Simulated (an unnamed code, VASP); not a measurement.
# Cross-check of Cu3Au (Auricupride) between VASP and the unnamed code, part 2 of 2

One calculation is typed for both programs; each brings its own data sets and cutoff. How far apart do they land?  The cell comes out of the VASP series on this material, whose earlier steps may have relaxed, scaled or displaced it; both programs get it as it stands.

VASP 6.6.1 and the unnamed code.

So far: Set-up; VASP: relaxation of cell and atoms, PBEsol, spin-orbit coupling.

## Step 3: unnamed code: relaxation of cell and atoms, PBEsol, spin-orbit coupling

Level of this step: the unnamed code beside VASP: Kohn-Sham DFT, plane waves, PBEsol, spin-orbit coupling (unnamed code).

The unnamed code runs on its fully relativistic PAW (standard-fr) files.

The same cell, functional, mesh and smearing now go to the unnamed code, which takes its cutoff from its data sets.

File input.yaml:

```yaml
crystal:
  lattice:
    - [3.7103655597, 0.0, 0.0]
    - [0.0, 3.7103655597, 0.0]
    - [0.0, 0.0, 3.7103655597]
  atoms:
    - { symbol: Au, position: [0.0, 0.0, 0.0] }
    - { symbol: Cu, position: [0.5, 0.5, 0.0] }
    - { symbol: Cu, position: [0.5, 0.0, 0.5] }
    - { symbol: Cu, position: [0.0, 0.5, 0.5] }
hamiltonian:
  xc: pbesol
  pseudopotentials: { kind: paw_fr }
magnetization:
  noncollinear: true
  spin_orbit: true
kpoints:
  mp_grid: { grid: [8, 8, 8] }
scf:
  occupations: { method: methfessel_paxton, width: 0.15 }
relax:
  f_tol: 0.01
  max_steps: 60
  cell: { stress_tol: 0.05 }
output:
  forces: true
  stress: true
```

On the command line:

```
dft run input.yaml --threads 4 --pin off --max-ram 9216MiB --backend cpu --events-out ev --progress --plain --runs-dir out
```

Numbers of over 12 decimals in the logs are rounded to 6 here.

What it wrote:

```text
Engine: dft, aarch64-unknown-linux-gnu
Pseudopotentials: kind: paw_fr
Pseudopotential: Au, paw_fr, valence charge 19, recommended cutoff 420 eV (normal), Au.paw#standard-fr
Pseudopotential: Cu, paw_fr, valence charge 19, recommended cutoff 420 eV (normal), Cu.paw#standard-fr
Functional definition: PBEsol
  exchange = pbesol_x
  correlation = pbesol_c
non-collinear run that drives no moment, with spin-orbit: no starting moment large enough to seed its density (crystal.atoms[].spin), no starting occupations that ask for one, no magnetisation constraint and no magnetic field, so the semilocal B_xc is pinned to zero
Crystal: 4 atoms, lattice volume = 51.080 Å³
Basis set: ecut = 420 eV, 1021 PW (Γ), exchange–correlation on 50×50×50 points (8 copies of the dense FFT grid, shifted against one another)
Bands: 92, of which v1, the nominal top of the filled ones, is band 76 counted from 1 (75 counted from 0)
Symmetry: 48 space group operations + 48 with time reversal
Magnetic group: BNS 221.93 (UNI 1595), of the structure as read, at distance tolerance 3.7e-5 Å
k-points: 35 of 512
Projection manifold: j_resolved (fully-relativistic pseudo-atomic orbitals)
Non-local potential: Au, projectors of the file, l = 0: 3, l = 1: 4, l = 2: 4, l = 3: 2
Non-local potential: Cu, projectors of the file, l = 0: 3, l = 1: 4, l = 2: 6, l = 3: 2
PAW form: soft (Blöchl's): semilocal exchange-correlation on the pseudo side does not see the compensation charge
PAW frozen core: Au, regenerated for the run's functional, and the local potential with it (the file was generated under x = pbe(κ = 0.804, μ = 0.219515), c = pbe(β = 0.066725))
PAW frozen core: Cu, regenerated for the run's functional, and the local potential with it (the file was generated under x = pbe(κ = 0.804, μ = 0.219515), c = pbe(β = 0.066725))
PAW one-centre angular grid: Au, 590 points (default); XC on 64 Gauss nodes
PAW one-centre angular grid: Cu, 590 points (default); XC on 64 Gauss nodes
Initial density: superposition of atomic densities (chi_scale 0.1, normalization cell, long waves kept (reshape's long-wave potential 0.00 eV rms))
Initial wavefunctions: pseudopotential atomic-orbital guess
Functional: x = pbesol(κ = 0.804, μ = 0.123457), c = pbesol(β = 0.046)
SCF iter   1: F=—  HF=-32817.435592 eV  |F-HF|=—  |Δ(HF+E_count)|=         —  Δρ=1.96e-1  dr2=3.16e1  dr2_m=0.00e0 (ungated)  ethr=3.10e-3  |M|=0.00e0 ∫|m|=0.00e0 μB  |m|>n=0.0e0 m-floor=0.0e0 τ_xc=0.0e0  β_m=0.30  ⟨swp⟩=6.4  Hψ=7167  notcnv=0  defer=86
preconditioner: auto → Kerker (q_TF=auto, 2.915 Å⁻¹)  [metal: Δε(μ)=0.063 eV  Ē_g=10.491 eV  σ=0.150 eV  W_gap=0.34  n_scr=18 (ndim 8)  ℏωp=34.5 eV  f_vac=0.000  D(μ)=0.91/eV (n_scr^D=6)]
spin=Noncollinear: Kerker preconditioning applied to the charge; magnetization (m_x, m_y, m_z) channels mix plain (no charge-response kernel on spin).
SCF iter   2: F=—  HF=-32813.123274 eV  |F-HF|=—  |Δ(HF+E_count)|=    4.31e0  S|Δr|=    0.00e0  Δρ=1.03e-1  dr2=8.11e0  dr2_m=0.00e0 (ungated)  ethr=3.10e-3  |M|=0.00e0 ∫|m|=0.00e0 μB  |m|>n=0.0e0 m-floor=0.0e0 τ_xc=0.0e0  β_m=0.44  ⟨swp⟩=2.3  Hψ=2997  notcnv=0  defer=296
SCF iter   3: F=—  HF=-32811.584006 eV  |F-HF|=—  |Δ(HF+E_count)|=    1.54e0  S|Δr|=    0.00e0  Δρ=2.49e-2  dr2=4.81e-1  dr2_m=0.00e0 (ungated)  ethr=3.10e-3  |M|=0.00e0 ∫|m|=0.00e0 μB  |m|>n=0.0e0 m-floor=0.0e0 τ_xc=0.0e0  β_m=0.50  ⟨swp⟩=2.5  Hψ=2728  notcnv=0  defer=296
SCF iter   4: F=—  HF=-32811.532909 eV  |F-HF|=—  |Δ(HF+E_count)|=   5.11e-2  S|Δr|=    0.00e0  Δρ=3.36e-2  dr2=3.84e-1  dr2_m=0.00e0 (ungated)  ethr=6.33e-4  |M|=0.00e0 ∫|m|=0.00e0 μB  |m|>n=0.0e0 m-floor=0.0e0 τ_xc=0.0e0  β_m=0.50  ⟨swp⟩=2.0  Hψ=2706  notcnv=0  defer=302
SCF iter   5: F=—  HF=-32811.462904 eV  |F-HF|=—  |Δ(HF+E_count)|=   7.00e-2  S|Δr|=    0.00e0  Δρ=1.02e-2  dr2=3.77e-2  dr2_m=0.00e0 (ungated)  ethr=5.06e-4  |M|=0.00e0 ∫|m|=0.00e0 μB  |m|>n=0.0e0 m-floor=0.0e0 τ_xc=0.0e0  β_m=0.75  ⟨swp⟩=2.0  Hψ=3062  notcnv=0  defer=308
SCF iter   6: F=—  HF=-32811.466961 eV  |F-HF|=—  |Δ(HF+E_count)|=   4.06e-3  S|Δr|=    0.00e0  Δρ=3.78e-3  dr2=1.40e-2  dr2_m=0.00e0 (ungated)  ethr=4.97e-5  |M|=0.00e0 ∫|m|=0.00e0 μB  |m|>n=0.0e0 m-floor=0.0e0 τ_xc=0.0e0  β_m=0.87  ⟨swp⟩=2.0  Hψ=2822  notcnv=0  defer=308
SCF iter   7: F=—  HF=-32811.464239 eV  |F-HF|=—  |Δ(HF+E_count)|=   2.72e-3  S|Δr|=    0.00e0  Δρ=1.94e-3  dr2=4.39e-3  dr2_m=0.00e0 (ungated)  ethr=1.84e-5  |M|=0.00e0 ∫|m|=0.00e0 μB  |m|>n=0.0e0 m-floor=0.0e0 τ_xc=0.0e0  β_m=0.82  ⟨swp⟩=1.6  Hψ=1600  notcnv=0  defer=308
SCF iter   8: F=—  HF=-32811.463293 eV  |F-HF|=—  |Δ(HF+E_count)|=   9.46e-4  S|Δr|=    0.00e0  Δρ=5.48e-4  dr2=2.32e-4  dr2_m=0.00e0 (ungated)  ethr=5.77e-6  |M|=0.00e0 ∫|m|=0.00e0 μB  |m|>n=0.0e0 m-floor=0.0e0 τ_xc=0.0e0  β_m=0.91  ⟨swp⟩=2.1  Hψ=2078  notcnv=0  defer=308
SCF iter   9: F=—  HF=-32811.463260 eV  |F-HF|=—  |Δ(HF+E_count)|=   3.32e-5  S|Δr|=    0.00e0  Δρ=8.53e-5  dr2=2.40e-6  dr2_m=0.00e0 (ungated)  ethr=3.05e-7  |M|=0.00e0 ∫|m|=0.00e0 μB  |m|>n=0.0e0 m-floor=0.0e0 τ_xc=0.0e0  β_m=0.96  ⟨swp⟩=2.1  Hψ=2322  notcnv=0  defer=308
SCF iter  10: F=—  HF=-32811.463262 eV  |F-HF|=—  |Δ(HF+E_count)|=   2.04e-6  S|Δr|=    0.00e0  Δρ=2.34e-5  dr2=2.75e-7  dr2_m=0.00e0 (ungated)  ethr=3.15e-9  |M|=0.00e0 ∫|m|=0.00e0 μB  |m|>n=0.0e0 m-floor=0.0e0 τ_xc=0.0e0  β_m=0.98  ⟨swp⟩=2.1  Hψ=2116  notcnv=0  defer=308
SCF iter  11: F=-32811.463262 eV  HF=-32811.463262 eV  |F-HF|=6.41e-9  |Δ(HF+E_count)|=   5.57e-8  S|Δr|=    0.00e0  Δρ=9.69e-6  dr2=2.76e-8  dr2_m=0.00e0 (ungated)  ethr=1.32e-10  |M|=0.00e0 ∫|m|=0.00e0 μB  |m|>n=0.0e0 m-floor=0.0e0 τ_xc=0.0e0  ⟨swp⟩=3.7  Hψ=4639  notcnv=0
SCF 1 converged in 11 iterations: F = -32811.463262 eV  dr2 = 2.76e-8
  greatest PAW one-centre occupation: 1.001 electrons in one spin orbital (limit 2), on the Au atom at site 0 (counted from 0), in its partial waves of l = 0
relax step   1: F+E_penalty+E_count = -32811.46326176 eV  Δ(F+E_penalty+E_count) = +0.000e0 eV  max|allowed force component| = 7.254e-29 eV/Å  Δτ_max = 0.0000 Å  P = -0.129 GPa  Ω = 51.080 Å³  (11 SCF iters, dr2 threshold 1.00e-7 eV, accepted)
[...]
relax step   2: F+E_penalty+E_count = -32811.46329666 eV  Δ(F+E_penalty+E_count) = -3.489e-5 eV  max|allowed force component| = 2.151e-29 eV/Å  Δτ_max = 0.0000 Å  P = -0.020 GPa  Ω = 51.047 Å³  energy of the carried Pulay correction = +1.974e-5 eV  (6 SCF iters, dr2 threshold 4.14e-8 eV, accepted)
[...]
relax step   3: F+E_penalty+E_count = -32811.46329666 eV  Δ(F+E_penalty+E_count) = -3.638e-10 eV  max|allowed force component| = 1.226e-29 eV/Å  Δτ_max = 0.0000 Å  P = -0.021 GPa  Ω = 51.047 Å³  stress off target by 2.11e-2 GPa  SCF on the basis re-selected at this cell (its energy is not comparable with the rows above)  (6 SCF iters)
basis re-selected at this cell: Δ(F+E_penalty+E_count) = -3.638e-10 eV, ΔP = -0.001 GPa vs the last step (what re-selecting the basis moved, of the pressure what is left beyond the Pulay correction that the steps carried, after the strain that the cell walked since its last selection, with what the two solves' SCF thresholds leave and, on support functions, any second-order correction that the steps lacked; it is no  [...]
SCF converged after 6 iterations
Stability not checked: this state was not tested for a lower state beside it, because cold or Methfessel-Paxton smearing, or corrected tetrahedra, fill the levels in a way that the test cannot read (fill_not_monotonic; see scf.lower_state_search)
Magnetization: |M| = 0.0000 μB,  M = (+0.0000, +0.0000, +0.0000) μB
Absolute magnetization: 0.0000 μB (∫|m|)
  site 0: m = (+0.0000, +0.0000, +0.0000) μB, |m| = 0.0000 μB  (R = 1.08 Å)
  site 1: m = (+0.0000, +0.0000, +0.0000) μB, |m| = 0.0000 μB  (R = 1.08 Å)
  site 2: m = (+0.0000, +0.0000, +0.0000) μB, |m| = 0.0000 μB  (R = 1.08 Å)
  site 3: m = (+0.0000, +0.0000, +0.0000) μB, |m| = 0.0000 μB  (R = 1.08 Å)
Free energy (F): -32811.463297 eV
Harris-Foulkes:  -32811.463297 eV  (|F-HF|=2.18e-11)
Internal energy: -32811.458948 eV  (E = F + TS)
E sigma→0 (E₀):  -32811.462210 eV
Entropy (-TS):   -0.004348 eV (-1.087 meV/atom)
Fermi energy:    18.691098 eV
Step filling:    the computed levels leave a gap of 0.0014 eV = 0.0 smearing widths at the electron count; against every level under it full and every level over it empty, smearing changes F+E_penalty+E_count by -4.052 meV and its σ→0 estimate by -2.965 meV
--- Per-component energies (eV) ---
  E_band       = -1231.108144
  E_kinetic    = 1506.286347
  E_local      = -13835.556470  (includes V_loc(G=0)·N_el)
  E_nonlocal   = 1241.841461
  E_hartree    = 6096.170557
  E_xc         = -494.972430
  E_vxc        = -622.539245  (∫ρ·V_xc dr)
  E_paw        = -14476.527437  (= ΣΔE_a)
  E_vpaw       = -1713.482879  (= ΣTr[D̂ρ^β])
  E_aug_tail   = 0.001971  (compensation charges beyond the density's cutoff)
  E_ewald      = -12849.640247
  E_core_change = 0.937298  (= ΣΔE_core)
  E_smearing   = -0.004348  (= −TS)
  E_closure    = 0.000000  (closes the sum)
  Σ components = -32811.463297   (vs F -32811.463297, Δ=0.00e0)
--- Forces (eV/Å), atoms counted from 1 ---
  atom   1  Au    -0.00000000    -0.00000000    -0.00000000
  atom   2  Cu     0.00000000    -0.00000000     0.00000000
  atom   3  Cu     0.00000000    -0.00000000     0.00000000
  atom   4  Cu    -0.00000000    -0.00000000     0.00000000
  max |Σ_I F_I| component: 1.68e-29 eV/Å
--- Stress (GPa, compression-positive) ---
       -0.021052       0.000000      -0.000000
        0.000000      -0.021052      -0.000000
       -0.000000      -0.000000      -0.021052
  P = ⅓ Tr σ = -0.0211 GPa (-0.211 kbar)
--- Relaxed structure (2 steps of the walk, 2 accepted, 1 SCFs on fresh bases) ---
  F+E_penalty+E_count = -32811.46329666 eV   max|allowed force component| = 1.226e-29 eV/Å   (the final SCF, on the basis selected at the relaxed cell)
  cell:  # Å, volume = 51.0473 Å³
    - [3.709576, 0.0, 0]
    - [0, 3.709576, 0.0]
    - [0, 0.0, 3.709576]
  atoms:
    - { symbol: Au, position: [0, 0, 0] }
    - { symbol: Cu, position: [0.5, 0.5, 0] }
    - { symbol: Cu, position: [0.5, 0, 0.5] }
    - { symbol: Cu, position: [0, 0.5, 0.5] }
```

Run time: 41 s. Hardware: 4 threads of Arm Neoverse N1, shared host; peak memory 0.78 GiB.

## Step 4: Differences

Known differences besides the PAW data sets themselves: spin-orbit coupling enters by fully relativistic files in the unnamed code and inside the spheres in VASP; both relaxations stop at a tolerance, which leaves soft axes loose, and VASP keeps its plane-wave basis; the data sets hold 76 valence electrons in the unnamed code (fully relativistic PAW (standard-fr) files) and 44 in VASP; the cutoff is 420 eV in the unnamed code and 450 eV in VASP; the unnamed code makes its cores anew for this functional, VASP keeps those of its PBE data sets; the unnamed code adds a Pulay correction to the stress that steers its cell, VASP none. Total energies have different zeros and are not compared.

The two programs side by side:

```
                                         quantity  unnamed  VASP  difference
                                      volume (Å³)   51.05  51.06     -0.03 %
edge a after relaxation, in the typed setting (Å)   3.710  3.710     -0.01 %
```

The walks stopped with -0.02 GPa left in the unnamed code and 0.02 GPa in VASP; each walk ends within a tolerance, so the volume difference is uncertain by about these residues over the bulk modulus, most in soft cells.

## Step 5: Summary of results

* difference in volume (relaxation of cell and atoms, PBEsol, spin-orbit coupling): -0.028 %

What this shows: The difference in volume is -0.028 % (relaxation of cell and atoms, PBEsol, spin-orbit coupling), within the 1.2 % picked in this series as the mark of a large difference, as far as the stopping tolerances let one tell. How closely two codes agree says nothing of how well the functional describes the real material.

[Lines on the potential files, build, host, timing and source positions are cut from VASP's logs without a mark.]

[Logs are printed without paths, hosts, clocks, repeated set-up lines and the standing remarks that a program may print on its own settings, such as how far it seeks lower states.]

[Hosts, paths, dates, database ids (printed as entryN), source tags and the programs' standing remarks are cut or masked in the printed files.]
